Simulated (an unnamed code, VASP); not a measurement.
## GaN: VASP beside the unnamed code

Aim: how closely do two programs agree when they are given the same cell, functional and k mesh? The cell is a member of a volume series, scaled by 0.985 from a relaxed one, so a pressure remains.

Calculated with the unnamed code; plane waves, with VASP 6.6.1 beside it; single point at LDA, single point at r2SCAN and single point at PBE with D3(BJ).

## (1) Starting point

Symmetry: P6_3mc, No. 186, hexagonal system. Conventional cell: a = 3.142 Å, b = 3.142 Å, c = 5.121 Å, α = 90.00°, β = 90.00°, γ = 120.00°. Nearest to Ga lie 4 N at 1.92 to 1.93 Å. N has 4 Ga at 1.92 to 1.93 Å nearest. Farther neighbours and most contacts between anions are not listed.

## (2) VASP: single point, LDA

With cell and atoms fixed, the geometry can't cause a difference; cores, projectors, grids and the points listed under the comparison can.

Lines of VASP's logs that name or quote its potential files are left out.

The input asks for a relaxation, which ended at its first step since no free force or stress exceeded the threshold; so it serves as a single point.

INCAR

```
SYSTEM = GaN
PREC = Accurate
ENCUT = 520
EDIFF = 1E-06
NELM = 100
ISMEAR = 0
SIGMA = 0.03
LREAL = .FALSE.
ALGO = Normal
GGA = CA
NBANDS = 24
LORBIT = 11
LWAVE = .FALSE.
LCHARG = .FALSE.
KPAR = 8
IBRION = 2
NSW = 30
ISIF = 4
EDIFFG = -0.01
```

POSCAR

```
GaN
1.0
    3.1423780361      0.0000000000      0.0000000000
   -1.5711890180      2.7213792075      0.0000000000
    0.0000000000      0.0000000000      5.1210479274
Ga N
2 2
Direct
    0.3333333333      0.6666666667      0.0917491719
    0.6666666667      0.3333333333      0.5917491719
    0.3333333333      0.6666666667      0.4682508281
    0.6666666667      0.3333333333      0.9682508281
```

KPOINTS

```
Automatic mesh
0
Gamma
9 9 4
0 0 0
```

Potentials, in the order of the species: Ga_d and N (LDA family, release 64).

Run with:

```
$ mpirun -np 8 vasp_std
```

Numbers of over 12 decimals in the logs are rounded to 6 here.

What it wrote:

```text
[banner, memory and clock lines left out]
running    8 mpi-ranks, on    1 nodes
 distrk:  each k-point on    1 cores,    8 groups
 distr:  one band on    1 cores,    1 groups

 POSCAR found type information on POSCAR GaN
 POSCAR found :  2 types and       4 ions
|                                                                             |
|           W    W    AA    RRRRR   N    N  II  N    N   GGGG   !!!           |
|           W    W   A  A   R    R  NN   N  II  NN   N  G    G  !!!           |
|           W    W  A    A  R    R  N N  N  II  N N  N  G       !!!           |
|           W WW W  AAAAAA  RRRRR   N  N N  II  N  N N  G  GGG   !            |
|           WW  WW  A    A  R   R   N   NN  II  N   NN  G    G                |
|           W    W  A    A  R    R  N    N  II  N    N   GGGG   !!!           |
|                                                                             |
|     For optimal performance we recommend to set                             |
|       NCORE = 2 up to number-of-cores-per-socket                            |
|     NCORE specifies how many cores store one orbital (NPAR=cpu/NCORE).      |
|     This setting can greatly improve the performance of VASP for DFT.       |
|     The default, NCORE=1 might be grossly inefficient on modern             |
|     multi-core architectures or massively parallel machines. Do your        |
|     Unfortunately you need to use the default for GW and RPA                |
|     calculations (for HF NCORE is supported but not extensively tested      |
|     yet).                                                                   |
|                                                                             |

 LDA part: xc-table for (Slater(with rela. corr.)+CA(PZ))
 , standard interpolation
 POSCAR, INCAR and KPOINTS ok, starting setup
 FFT: planning ... GRIDC
 FFT: planning ... GRID_SOFT
 FFT: planning ... GRID
 WAVECAR not read
 entering main loop
       N       E                     dE             d eps       ncg     rms          rms(c)
DAV:   1     0.270260426345E+03    0.27026E+03   -0.18089E+04  1872   0.283E+03
DAV:   2    -0.296506229952E+00   -0.27056E+03   -0.25800E+03  1920   0.517E+02
DAV:   3    -0.312335687721E+02   -0.30937E+02   -0.30712E+02  2032   0.141E+02
DAV:   4    -0.320968294277E+02   -0.86326E+00   -0.86168E+00  2120   0.262E+01
DAV:   5    -0.321134567929E+02   -0.16627E-01   -0.16622E-01  2072   0.328E+00    0.108E+01
DAV:   6    -0.279254830520E+02    0.41880E+01   -0.12763E+01  2984   0.556E+01    0.314E+00
DAV:   7    -0.279649451290E+02   -0.39462E-01   -0.14206E+00  1840   0.899E+00    0.261E+00
DAV:   8    -0.279259283246E+02    0.39017E-01   -0.27158E-01  2912   0.629E+00    0.109E+00
DAV:   9    -0.279034483948E+02    0.22480E-01   -0.84507E-02  2944   0.472E+00    0.308E-01
DAV:  10    -0.279042170039E+02   -0.76861E-03   -0.52186E-03  1928   0.585E-01    0.114E-01
DAV:  11    -0.279039751078E+02    0.24190E-03   -0.12520E-03  2768   0.647E-01    0.355E-02
DAV:  12    -0.279039864871E+02   -0.11379E-04   -0.13012E-04  1840   0.766E-02    0.397E-02
DAV:  13    -0.279040121285E+02   -0.25641E-04   -0.27376E-05  2576   0.580E-02    0.734E-02
DAV:  14    -0.279039858375E+02    0.26291E-04   -0.30517E-04  2728   0.206E-01    0.448E-02
DAV:  15    -0.279039814846E+02    0.43530E-05   -0.20472E-05  1800   0.304E-02    0.327E-02
DAV:  16    -0.279039773908E+02    0.40938E-05   -0.55849E-06  2000   0.210E-02    0.180E-02
DAV:  17    -0.279039760825E+02    0.13083E-05   -0.38618E-06  1816   0.148E-02    0.532E-03
DAV:  18    -0.279039759923E+02    0.90202E-07   -0.35558E-07  1024   0.518E-03
   1 F= -.27903976E+02 E0= -.27903976E+02  d E =-.279040E+02
 curvature:   0.00 expect dE= 0.000E+00 dE for cont linesearch  0.000E+00
 trial: gam= 0.00000 g(F)=  0.499E-05 g(S)=  0.361E-05 ort = 0.000E+00 (trialstep = 0.100E+01)
 search vector abs. value=  0.860E-05
 reached required accuracy - stopping structural energy minimisation
```

OUTCAR, selected parts (step 2):

```text
ion  position               nearest neighbor table
   1  0.333  0.667  0.092-   4 1.92   4 1.92   4 1.92   3 1.93
   2  0.667  0.333  0.592-   3 1.92   3 1.92   3 1.92   4 1.93
   3  0.333  0.667  0.468-   2 1.92   2 1.92   2 1.92   1 1.93
   4  0.667  0.333  0.968-   1 1.92   1 1.92   1 1.92   2 1.93

  LATTYP: Found a hexagonal cell.
 ALAT       =     3.1423780361
 C/A-ratio  =     1.6296727728

 Subroutine GETGRP returns: Found 12 space group operations
 (whereof  6 operations were pure point group operations)

The static configuration has the point symmetry C_3v.
 The point group associated with its full space group is C_6v.

 Found     36 irreducible k-points:

   k-points           NKPTS =     36   k-points in BZ     NKDIM =     36   number of bands    NBANDS=     24

   dimension x,y,z NGX =    24 NGY =   24 NGZ =   40
   dimension x,y,z NGXF=    48 NGYF=   48 NGZF=   80

   ENCUT  =  520.0 eV  38.22 Ry    6.18 a.u.   5.84  5.84  9.52*2*pi/ulx,y,z

   NELECT =      36.0000    total number of electrons

 k-points in reciprocal lattice and weights: Automatic mesh
   0.00000000  0.00000000  0.00000000       0.003
   0.11111111 -0.00000000  0.00000000       0.019
   0.22222222 -0.00000000  0.00000000       0.019
   0.33333333  0.00000000  0.00000000       0.019
   0.44444444 -0.00000000  0.00000000       0.019
   0.11111111  0.11111111  0.00000000       0.019
   0.22222222  0.11111111  0.00000000       0.037
   0.33333333  0.11111111  0.00000000       0.037
   0.44444444  0.11111111  0.00000000       0.019
[...]
0.33333333  0.22222222  0.50000000       0.037
   0.33333333  0.33333333  0.50000000       0.006

 average (electrostatic) potential at core
       1 -64.2485       2 -64.2485       3 -61.5172       4 -61.5172

 E-fermi :   5.6697

 k-point     1 :       0.0000    0.0000    0.0000
  band No.  band energies     occupation
    ...
     14       4.4502      2.00000
     15       4.4502      2.00000
     16       5.4957      2.00000
     17       5.5475      2.00000
     18       5.5475      2.00000
     19       7.7579      0.00000
     20       9.9897      0.00000
     21      14.8219      0.00000
     22      15.5010      0.00000
     23      15.5010      0.00000
    ...

 k-point     2 :       0.1111   -0.0000    0.0000
  band No.  band energies     occupation
    ...
     14       3.5552      2.00000
     15       4.1830      2.00000
     16       4.6019      2.00000
     17       5.3651      2.00000
     18       5.4301      2.00000
     19       8.5924      0.00000
     20      10.7075      0.00000
     21      14.3688      0.00000
     22      14.8115      0.00000
     23      15.8260      0.00000
    ...

 k-point     3 :       0.2222   -0.0000    0.0000
  band No.  band energies     occupation
    ...
     14       1.7878      2.00000
     15       3.0467      2.00000
     16       3.5934      2.00000
     17       4.9389      2.00000
     18       5.1122      2.00000
     19       9.7770      0.00000
     20      11.5887      0.00000
     21      13.1669      0.00000
     22      14.2376      0.00000
     23      15.8486      0.00000
    ...

  Total        0.8362924      0.8362924      0.8574873      0.0000000      0.0000000      0.0000000
  in kB       30.5958397     30.5958397     31.3712599      0.0000000      0.0000000      0.0000000
  external PRESSURE =      30.8543131 kB  Pullay stress =       0.0000000 kB

  energy-cutoff  :      520.00
  volume of cell :       43.79
      direct lattice vectors                 reciprocal lattice vectors
     3.142378036  0.000000000  0.000000000     0.318230330  0.183730367  0.000000000
    -1.571189018  2.721379208  0.000000000     0.000000000  0.367460734  0.000000000
     0.000000000  0.000000000  5.121047927     0.000000000  0.000000000  0.195272533

 POSITION                                       TOTAL-FORCE (eV/Angst)
 -----------------------------------------------------------------------------------
     -0.00000      1.81425      0.46985        -0.000000     -0.000000      0.005083
      1.57119      0.90713      3.03038         0.000000     -0.000000      0.005083
     -0.00000      1.81425      2.39793        -0.000000      0.000000     -0.005083
      1.57119      0.90713      4.95846        -0.000000      0.000000     -0.005083
 -----------------------------------------------------------------------------------
    total drift:                               -0.000000     -0.000000     -0.001426

  FREE ENERGIE OF THE ION-ELECTRON SYSTEM (eV)
  ---------------------------------------------------
  free  energy   TOTEN  =       -27.9039759923 eV

  energy  without entropy=      -27.9039759923  energy(sigma->0) =      -27.90397599

 reached required accuracy - stopping structural energy minimisation

 total charge
# of ion       s       p       d       tot
------------------------------------------
    1        0.804   0.961  10.205  11.970
    2        0.804   0.961  10.205  11.970
    3        1.209   2.523   0.000   3.732
    4        1.209   2.523   0.000   3.732
--------------------------------------------------
tot          4.025   6.969  20.410  31.404

[... 3 further parts left out ...]
```

CONTCAR:

```
GaN
   1.00000000000000
     3.1423780361000002    0.0000000000000000    0.0000000000000000
    -1.5711890180000001    2.7213792075000001    0.0000000000000000
     0.0000000000000000    0.0000000000000000    5.1210479274000003
  Ga              N
     2     2
Direct
     0.3333333332999970    0.6666666667000030    0.0917491718999983
     0.6666666667000030    0.3333333332999970    0.5917491718999983
     0.3333333332999970    0.6666666667000030    0.4682508280999969
     0.6666666667000030    0.3333333332999970    0.9682508280999969
```

## (3) the unnamed code: single point, LDA

The unnamed code runs on its default PAW (the set named soft_2) files.

The same cell, functional (in two slightly different forms), mesh and smearing now go to the unnamed code, which takes its cutoff from its data sets.

input.yaml

```yaml
crystal:
  lattice:
    - [3.14237804, 0.0, 0.0]
    - [-1.57118902, 2.72137921, 0.0]
    - [0.0, 0.0, 5.12104793]
  atoms:
    - { symbol: Ga, position: [0.33333333, 0.66666667, 0.09174917] }
    - { symbol: Ga, position: [0.66666667, 0.33333333, 0.59174917] }
    - { symbol: "N", position: [0.33333333, 0.66666667, 0.46825083] }
    - { symbol: "N", position: [0.66666667, 0.33333333, 0.96825083] }
hamiltonian:
  xc: lda
  pseudopotentials: { kind: paw }
kpoints:
  mp_grid: { grid: [9, 9, 4] }
scf:
  occupations: { method: gaussian, width: 0.03 }
  n_extra_bands: 5
output:
  forces: true
  stress: true
  eigenvalues: true
```

Run with:

```
$ dft run input.yaml --threads 2 --pin off --max-ram 4608MiB --backend cpu --events-out ev --progress --plain --runs-dir out
```

What it wrote:

```text
scf.n_extra_bands = 5 over 18 filled bands (N_el = 36.0): the run solves 23 bands
Engine: dft, aarch64-unknown-linux-gnu
Pseudopotentials: kind: paw
Pseudopotential: Ga, paw, valence charge 13, recommended cutoff 420 eV (normal), Ga.paw
Pseudopotential: N, paw, valence charge 5, recommended cutoff 420 eV (normal), N.paw
Functional definition: SPW92
  exchange = slater_x
  correlation = pw_c
Crystal: 4 atoms, lattice volume = 43.793 Å³
Basis set: ecut = 420 eV, 845 PW (Γ)
Bands: 23, of which v1, the nominal top of the filled ones, is band 18 counted from 1 (17 counted from 0)
Symmetry: 12 space group operations
Space group: P63mc (ITA 186), of the structure as read, at distance tolerance 3.5e-5 Å
k-points: 36 of 324 (time reversal used)
Non-local potential: Ga, projectors of the file, l = 0: 2, l = 1: 2, l = 2: 3, l = 3: 1
Non-local potential: N, projectors of the file, l = 0: 2, l = 1: 2, l = 2: 1
PAW form: soft (Blöchl's): semilocal exchange-correlation on the pseudo side does not see the compensation charge
PAW frozen core: Ga, regenerated for the run's functional, and the local potential with it (the file was generated under x = pbe(κ = 0.804, μ = 0.219515), c = pbe(β = 0.066725))
PAW frozen core: N, regenerated for the run's functional, and the local potential with it (the file was generated under x = pbe(κ = 0.804, μ = 0.219515), c = pbe(β = 0.066725))
PAW one-centre angular grid: Ga, 590 points (default); XC on 64 Gauss nodes
PAW one-centre angular grid: N, 110 points (default); XC on 64 Gauss nodes
Initial density: superposition of atomic densities (neutral atoms: chi_scale 0, normalization atom), corrected by the library's trained network
Initial wavefunctions: pseudopotential atomic-orbital guess
Functional: x = slater, c = lda
SCF iter   1: F=—  HF=-8164.208994 eV  |F-HF|=—  |Δ(HF+E_count)|=         —  Δρ=1.34e-2  dr2=7.42e-2  ethr=1.77e-3  ⟨swp⟩=5.4  Hψ=3423  notcnv=0
preconditioner: auto → Resta (q_TF=auto, 2.641 Å⁻¹)  ε∞=4.7  [insulator: Δε(μ)=2.092 eV  Ē_g=17.404 eV  σ=0.030 eV  W_gap=1.00  n_scr=22 (ndim 8)  ℏωp=33.7 eV  f_vac=0.006  D(μ)=0.00/eV (n_scr^D=0)  ε∞_Penn≈4.7]
SCF iter   2: F=—  HF=-8164.187834 eV  |F-HF|=—  |Δ(HF+E_count)|=   2.12e-2  Δρ=3.61e-3  dr2=3.28e-3  ethr=2.06e-4  ⟨swp⟩=2.4  Hψ=1586  notcnv=0  defer=36
SCF iter   3: F=—  HF=-8164.186930 eV  |F-HF|=—  |Δ(HF+E_count)|=   9.04e-4  Δρ=1.61e-3  dr2=5.23e-4  ethr=9.10e-6  ⟨swp⟩=1.2  Hψ=810  notcnv=0  defer=36
SCF iter   4: F=—  HF=-8164.186752 eV  |F-HF|=—  |Δ(HF+E_count)|=   1.78e-4  Δρ=1.48e-4  dr2=5.14e-6  ethr=1.45e-6  ⟨swp⟩=2.2  Hψ=1434  notcnv=0  defer=36
SCF iter   5: F=—  HF=-8164.186752 eV  |F-HF|=—  |Δ(HF+E_count)|=   1.41e-7  Δρ=6.30e-5  dr2=1.20e-6  ethr=1.43e-8  ⟨swp⟩=2.0  Hψ=1435  notcnv=0  defer=36
SCF iter   6: F=—  HF=-8164.186752 eV  |F-HF|=—  |Δ(HF+E_count)|=   4.31e-7  Δρ=2.41e-5  dr2=1.94e-7  ethr=3.34e-9  ⟨swp⟩=2.1  Hψ=1231  notcnv=0  defer=36
SCF iter   7: F=-8164.186752 eV  HF=-8164.186752 eV  |F-HF|=6.51e-9  |Δ(HF+E_count)|=   4.32e-8  Δρ=4.67e-6  dr2=8.50e-9  ethr=2.78e-10  ⟨swp⟩=7.3  Hψ=3462  notcnv=0
SCF 1 converged in 7 iterations: F = -8164.186752 eV  dr2 = 8.50e-9
  greatest PAW one-centre occupation: 0.996 electrons in one spin orbital (limit 2), on the Ga atom at site 0 (counted from 0), in its partial waves of l = 2
SCF converged after 7 iterations
Free energy (F): -8164.186752 eV
Harris-Foulkes:  -8164.186752 eV  (|F-HF|=6.51e-9)
Internal energy: -8164.186752 eV  (E = F + TS)
E sigma→0 (E₀):  -8164.186752 eV
Fermi energy:    11.083979 eV
--- Per-component energies (eV) ---
  E_band       = -4.254286
  E_kinetic    = 496.936318
  E_local      = -3844.291683  (includes V_loc(G=0)·N_el)
  E_nonlocal   = 955.565511
  E_hartree    = 1769.553655
  E_xc         = -256.789407
  E_vxc        = -269.841388  (∫ρ·V_xc dr)
  E_paw        = -4070.184983  (= ΣΔE_a)
  E_vpaw       = -881.734530  (= ΣTr[D̂ρ^β])
  E_aug_tail   = -0.000058  (compensation charges beyond the density's cutoff)
  E_ewald      = -3218.593152
  E_core_change = 3.617048  (= ΣΔE_core)
  E_smearing   = -0.000000  (= −TS)
  E_closure    = 0.000000  (closes the sum)
  Σ components = -8164.186752   (vs F -8164.186752, Δ=0.00e0)
--- Forces (eV/Å), atoms counted from 1 ---
  atom   1  Ga     0.00000000     0.00000000     0.00391604
  atom   2  Ga     0.00000000    -0.00000000     0.00391604
  atom   3  N     -0.00000000     0.00000000    -0.00391616
  atom   4  N     -0.00000000    -0.00000000    -0.00391616
  max |Σ_I F_I| component: 2.45e-7 eV/Å
--- Stress (GPa, compression-positive) ---
        1.899568       0.000000      -0.000000
        0.000000       1.899568       0.000000
       -0.000000       0.000000       1.991245
  P = ⅓ Tr σ = 1.9301 GPa (19.301 kbar)
--- Band table (eV; the first three rows and the last of 36) ---
  k-point 0: bands = [... 14 lower, 8.8892, 9.9357, 9.9869, 9.9869, 12.1808, 14.4181, 19.2578, 19.9442, ... 1 higher]
  k-point 1: bands = [... 14 lower, 9.0432, 9.0432, 9.8196, 9.8196, 13.3285, 14.5301, 18.8615, 19.5729, ... 1 higher]
  k-point 2: bands = [... 14 lower, 9.4247, 9.4247, 9.4247, 9.4247, 14.4423, 14.4423, 18.5077, 18.5077, ... 1 higher]
  k-point 35: bands = [... 14 lower, 5.5173, 5.5173, 8.4071, 8.4071, 16.5340, 16.5340, 17.2692, 17.2692, ... 1 higher]
```

Elapsed: 3.2 s, on 2 threads of Arm Neoverse N1, shared host; peak memory 0.32 GiB.

Reading the cycles: dr2 is the Hartree energy of the density residual (eV), the measure of convergence; HF is the Harris–Foulkes estimate of the energy, which meets the free energy F at convergence.

The run ends at a pressure of 1.93 GPa, with forces up to 0.0039 eV/Å.

## (4) Differences

Known differences besides the PAW data sets themselves: the two LDA forms differ slightly; the cutoff is 420 eV in the unnamed code and 520 eV in VASP; the unnamed code makes its cores anew for this functional, VASP keeps those of its LDA data sets. Total energies have different zeros and are not compared.

Compared:

```tsv
quantity	unnamed code	VASP	difference
pressure (GPa)	1.93	3.09	-1.16
gap on the k mesh (eV)	2.194	2.210	-0.017
```

The unnamed code's pressure holds a Pulay correction of 0.67 GPa; VASP's holds none.

## (5) Further runs

The difference is large enough to ask for its cause, so further runs change the set-up of one program at a time, as the table lists.

```tsv
run	difference in pressure (GPa)
as above	-1.2
cores kept as stored, as VASP does, whose cores stay as stored	-0.91
The unnamed code's larger PAW set (cutoff 1300 eV)	-0.94
norm-conserving potentials (cutoff 1143 eV)	-1.4
```

Wall times of the further runs, in the table's order: the unnamed code 3.1 s, the unnamed code 30 s and the unnamed code 8.5 s, on 2 threads of Arm Neoverse N1, shared host.

(Continued in part 2 of 2.)

[Lines on the potential files, build, host, timing and source positions are cut from VASP's logs without a mark.]

[Logs are printed without paths, hosts, clocks, repeated set-up lines and the standing remarks that a program may print on its own settings, such as how far it seeks lower states.]

[Hosts, paths, dates, database ids (printed as entryN), source tags and the programs' standing remarks are cut or masked in the printed files.]
